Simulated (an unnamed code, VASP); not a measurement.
# Cross-check of ZnO (zincite) between VASP and the unnamed code

Wanted: the spread between two codes on one cell, functional and k mesh. The cell is taken from a series of runs on this material, whose earlier steps may have relaxed, scaled, displaced or heated it; both programs get it as it stands.

Main program and level: unnamed-code development build; plane waves, with VASP 6.6.1 beside it; PBE0.

### Step 1. The structure

It takes space group P6_3mc (No. 186, hexagonal). The conventional cell has a = 3.249 Å, b = 3.249 Å, c = 5.206 Å, α = 90.00°, β = 90.00°, γ = 120.00°. Nearest to Zn lie 4 O at 1.98 Å. Nearest to O lie 4 Zn at 1.98 Å. Farther neighbours and most contacts between anions are not listed.

As a file:

```cif
data_structure
_symmetry_space_group_name_H-M 'P6_3mc'
_symmetry_Int_Tables_number 186
_cell_length_a 3.2493
_cell_length_b 3.2493
_cell_length_c 5.2057
_cell_angle_alpha 90.000
_cell_angle_beta 90.000
_cell_angle_gamma 120.000
_cell_volume 47.60
loop_
_atom_site_label
_atom_site_type_symbol
_atom_site_symmetry_multiplicity
_atom_site_Wyckoff_symbol
_atom_site_fract_x
_atom_site_fract_y
_atom_site_fract_z
_atom_site_occupancy
Zn1 Zn 2 b 0.66667 0.33333 0.99902 1
O1 O 2 b 0.33333 0.66667 0.87999 1
```

### Step 2. VASP: single point, PBE0

With cell and atoms fixed, the geometry can't cause a difference; cores, projectors, grids and the points listed under the comparison can.

Lines of VASP's logs that name or quote its potential files are left out.

The run reads the wave functions of an earlier VASP run, which isn't shown here.

INCAR reads:

```
SYSTEM = ZnO
PREC = Accurate
ENCUT = 520
EDIFF = 1E-06
NELM = 100
ISMEAR = 0
SIGMA = 0.01
LREAL = .FALSE.
ALGO = Normal
LHFCALC = .TRUE.
AEXX = 0.25
GGA = PE
LASPH = .TRUE.
NBANDS = 24
PRECFOCK = Fast
LORBIT = 11
LWAVE = .FALSE.
LCHARG = .FALSE.
KPAR = 8
ISIF = 2
```

POSCAR reads:

```
ZnO
1.0
    3.2493080000      0.0000000000      0.0000000000
   -1.6246540000      2.8139832727      0.0000000000
    0.0000000000      0.0000000000      5.2057090000
Zn O
2 2
Direct
    0.6666666667      0.3333333333      0.9990217727
    0.3333333333      0.6666666667      0.4990217727
    0.3333333333      0.6666666667      0.8799882273
    0.6666666667      0.3333333333      0.3799882273
```

KPOINTS reads:

```
Automatic mesh
0
Gamma
5 5 3
0 0 0
```

Potentials, in the order of the species: Zn and O (PBE family, release 64).

Started as:

```
mpirun -np 8 vasp_std
```

Numbers of over 12 decimals in the logs are rounded to 6 here.

What it wrote:

```text
[banner, memory and clock lines left out]
running    8 mpi-ranks, on    1 nodes
 distrk:  each k-point on    1 cores,    8 groups
 distr:  one band on    1 cores,    1 groups

 POSCAR found type information on POSCAR ZnO
 POSCAR found :  2 types and       4 ions
|                                                                             |
|           W    W    AA    RRRRR   N    N  II  N    N   GGGG   !!!           |
|           W    W   A  A   R    R  NN   N  II  NN   N  G    G  !!!           |
|           W    W  A    A  R    R  N N  N  II  N N  N  G       !!!           |
|           W WW W  AAAAAA  RRRRR   N  N N  II  N  N N  G  GGG   !            |
|           WW  WW  A    A  R   R   N   NN  II  N   NN  G    G                |
|           W    W  A    A  R    R  N    N  II  N    N   GGGG   !!!           |
|                                                                             |
|     For optimal performance we recommend to set                             |
|       NCORE = 2 up to number-of-cores-per-socket                            |
|     NCORE specifies how many cores store one orbital (NPAR=cpu/NCORE).      |
|     This setting can greatly improve the performance of VASP for DFT.       |
|     The default, NCORE=1 might be grossly inefficient on modern             |
|     multi-core architectures or massively parallel machines. Do your        |
|     Unfortunately you need to use the default for GW and RPA                |
|     calculations (for HF NCORE is supported but not extensively tested      |
|     yet).                                                                   |
|                                                                             |

 LDA part: xc-table for (Slater+PW92), standard interpolation
 found WAVECAR, reading the header
 POSCAR, INCAR and KPOINTS ok, starting setup
 FFT: planning ... GRIDC
 FFT: planning ... GRID_SOFT
 FFT: planning ... GRID
 reading WAVECAR
 the WAVECAR file was read successfully
 initial charge from wavefunction
 entering main loop
       N       E                     dE             d eps       ncg     rms          rms(c)
DAV:   1    -0.238972119581E+02   -0.23897E+02   -0.10902E+00   592   0.376E+01    0.226E+00
DAV:   2    -0.238917677840E+02    0.54442E-02   -0.50553E-01   584   0.120E+01    0.833E-01
DAV:   3    -0.238916351345E+02    0.13265E-03   -0.45866E-02   672   0.374E+00    0.435E-01
DAV:   4    -0.238918216479E+02   -0.18651E-03   -0.51605E-03   552   0.542E-01    0.245E-01
DAV:   5    -0.238915556607E+02    0.26599E-03   -0.23011E-04   704   0.265E-01    0.142E-01
DAV:   6    -0.238914647169E+02    0.90944E-04   -0.69818E-05   744   0.132E-01    0.836E-02
DAV:   7    -0.238914366218E+02    0.28095E-04   -0.19843E-05   640   0.451E-02    0.498E-02
DAV:   8    -0.238914273417E+02    0.92800E-05   -0.54975E-06   520   0.243E-02    0.295E-02
DAV:   9    -0.238914240555E+02    0.32862E-05   -0.14142E-06   352   0.118E-02    0.175E-02
DAV:  10    -0.238914228151E+02    0.12404E-05   -0.69945E-07   304   0.837E-03    0.103E-02
DAV:  11    -0.238914222828E+02    0.53230E-06   -0.18360E-07   264   0.500E-03
   1 F= -.23891422E+02 E0= -.23891422E+02  d E =-.234748E-24
```

Parts of OUTCAR (step 2):

```text
ion  position               nearest neighbor table
   1  0.667  0.333  0.999-   3 1.98   3 1.98   3 1.98   4 1.98
   2  0.333  0.667  0.499-   4 1.98   4 1.98   4 1.98   3 1.98
   3  0.333  0.667  0.880-   1 1.98   1 1.98   1 1.98   2 1.98
   4  0.667  0.333  0.380-   2 1.98   2 1.98   2 1.98   1 1.98

  LATTYP: Found a hexagonal cell.
 ALAT       =     3.2493080000
 C/A-ratio  =     1.6020977390

 Subroutine GETGRP returns: Found 12 space group operations
 (whereof  6 operations were pure point group operations)

The static configuration has the point symmetry C_3v.
 The point group associated with its full space group is C_6v.

 Found     10 irreducible k-points:

   k-points           NKPTS =     10   k-points in BZ     NKDIM =     75   number of bands    NBANDS=     24

   dimension x,y,z NGX =    24 NGY =   24 NGZ =   40
   dimension x,y,z NGXF=    48 NGYF=   48 NGZF=   80

   ENCUT  =  520.0 eV  38.22 Ry    6.18 a.u.   6.04  6.04  9.68*2*pi/ulx,y,z

   NELECT =      36.0000    total number of electrons

 k-points in reciprocal lattice and weights: Automatic mesh
   0.00000000  0.00000000  0.00000000       0.013
   0.20000000 -0.00000000  0.00000000       0.080
   0.40000000 -0.00000000  0.00000000       0.080
   0.20000000  0.20000000  0.00000000       0.080
   0.40000000  0.20000000  0.00000000       0.080
   0.00000000  0.00000000  0.33333333       0.027
   0.20000000 -0.00000000  0.33333333       0.160
   0.40000000 -0.00000000  0.33333333       0.160
   0.20000000  0.20000000  0.33333333       0.160
   0.40000000  0.20000000  0.33333333       0.160

  exchange ACFDT corr.  =         0.00000000  see jH, gK, PRB 81, 115126

 average (electrostatic) potential at core
       1 -27.8771       2 -27.8771       3 -66.4487       4 -66.4487

 E-fermi :  -0.3913

 k-point     1 :       0.0000    0.0000    0.0000
  band No.  band energies     occupation
    ...
     14      -1.3205      2.00000
     15      -1.3205      2.00000
     16      -0.5295      2.00000
     17      -0.4605      2.00000
     18      -0.4605      2.00000
     19       2.7476      0.00000
     20       7.4797      0.00000
     21      10.6389      0.00000
     22      15.2802      0.00000
     23      15.2802      0.00000
    ...

 k-point     2 :       0.2000   -0.0000    0.0000
  band No.  band energies     occupation
    ...
     14      -2.6641      2.00000
     15      -1.8915      2.00000
     16      -1.8444      2.00000
     17      -0.8288      2.00000
     18      -0.7528      2.00000
     19       4.6252      0.00000
     20       8.9374      0.00000
     21      10.4871      0.00000
     22      12.6195      0.00000
     23      14.6474      0.00000
    ...

 k-point     3 :       0.4000   -0.0000    0.0000
  band No.  band energies     occupation
    ...
     14      -4.2472      2.00000
     15      -3.3951      2.00000
     16      -2.7129      2.00000
     17      -1.6258      2.00000
     18      -1.2660      2.00000
     19       7.2460      0.00000
     20       9.6430      0.00000
     21       9.8316      0.00000
     22      11.0920      0.00000
     23      13.3121      0.00000
    ...

  Total        0.3722360      0.3722360      0.5059987      0.0000000      0.0000000      0.0000000
  in kB       12.5295855     12.5295855     17.0320791      0.0000000      0.0000000      0.0000000
  external PRESSURE =      14.0304167 kB  Pullay stress =       0.0000000 kB

  energy-cutoff  :      520.00
  volume of cell :       47.60
      direct lattice vectors                 reciprocal lattice vectors
     3.249308000  0.000000000  0.000000000     0.307757836  0.177684070  0.000000000
    -1.624654000  2.813983273  0.000000000     0.000000000  0.355368139  0.000000000
     0.000000000  0.000000000  5.205709000     0.000000000  0.000000000  0.192096792

 POSITION                                       TOTAL-FORCE (eV/Angst)
 -----------------------------------------------------------------------------------
      1.62465      0.93799      5.20062         0.000000     -0.000000     -0.009574
     -0.00000      1.87599      2.59776        -0.000000      0.000000     -0.009574
     -0.00000      1.87599      4.58096         0.000000     -0.000000      0.009574
      1.62465      0.93799      1.97811        -0.000000     -0.000000      0.009574
 -----------------------------------------------------------------------------------
    total drift:                               -0.000002      0.000000     -0.002712

  FREE ENERGIE OF THE ION-ELECTRON SYSTEM (eV)
  ---------------------------------------------------
  free  energy   TOTEN  =       -23.8914222828 eV

  energy  without entropy=      -23.8914222828  energy(sigma->0) =      -23.89142228

 total charge
# of ion       s       p       d       tot
------------------------------------------
    1        0.424   0.482   9.938  10.845
    2        0.424   0.482   9.938  10.845
    3        1.549   3.500   0.000   5.049
    4        1.549   3.500   0.000   5.049
--------------------------------------------------
tot          3.947   7.964  19.876  31.788

[... 3 further parts left out ...]
```

The run ends at a pressure of 1.40 GPa, with forces up to 0.0096 eV/Å.

(Continued in part 2 of 2.)

[Lines on the potential files, build, host, timing and source positions are cut from VASP's logs without a mark.]

[Logs are printed without paths, hosts, clocks, repeated set-up lines and the standing remarks that a program may print on its own settings, such as how far it seeks lower states.]

[Hosts, paths, dates, database ids (printed as entryN), source tags and the programs' standing remarks are cut or masked in the printed files.]

[VASP runs that did not converge can be left out without a line of their own.]
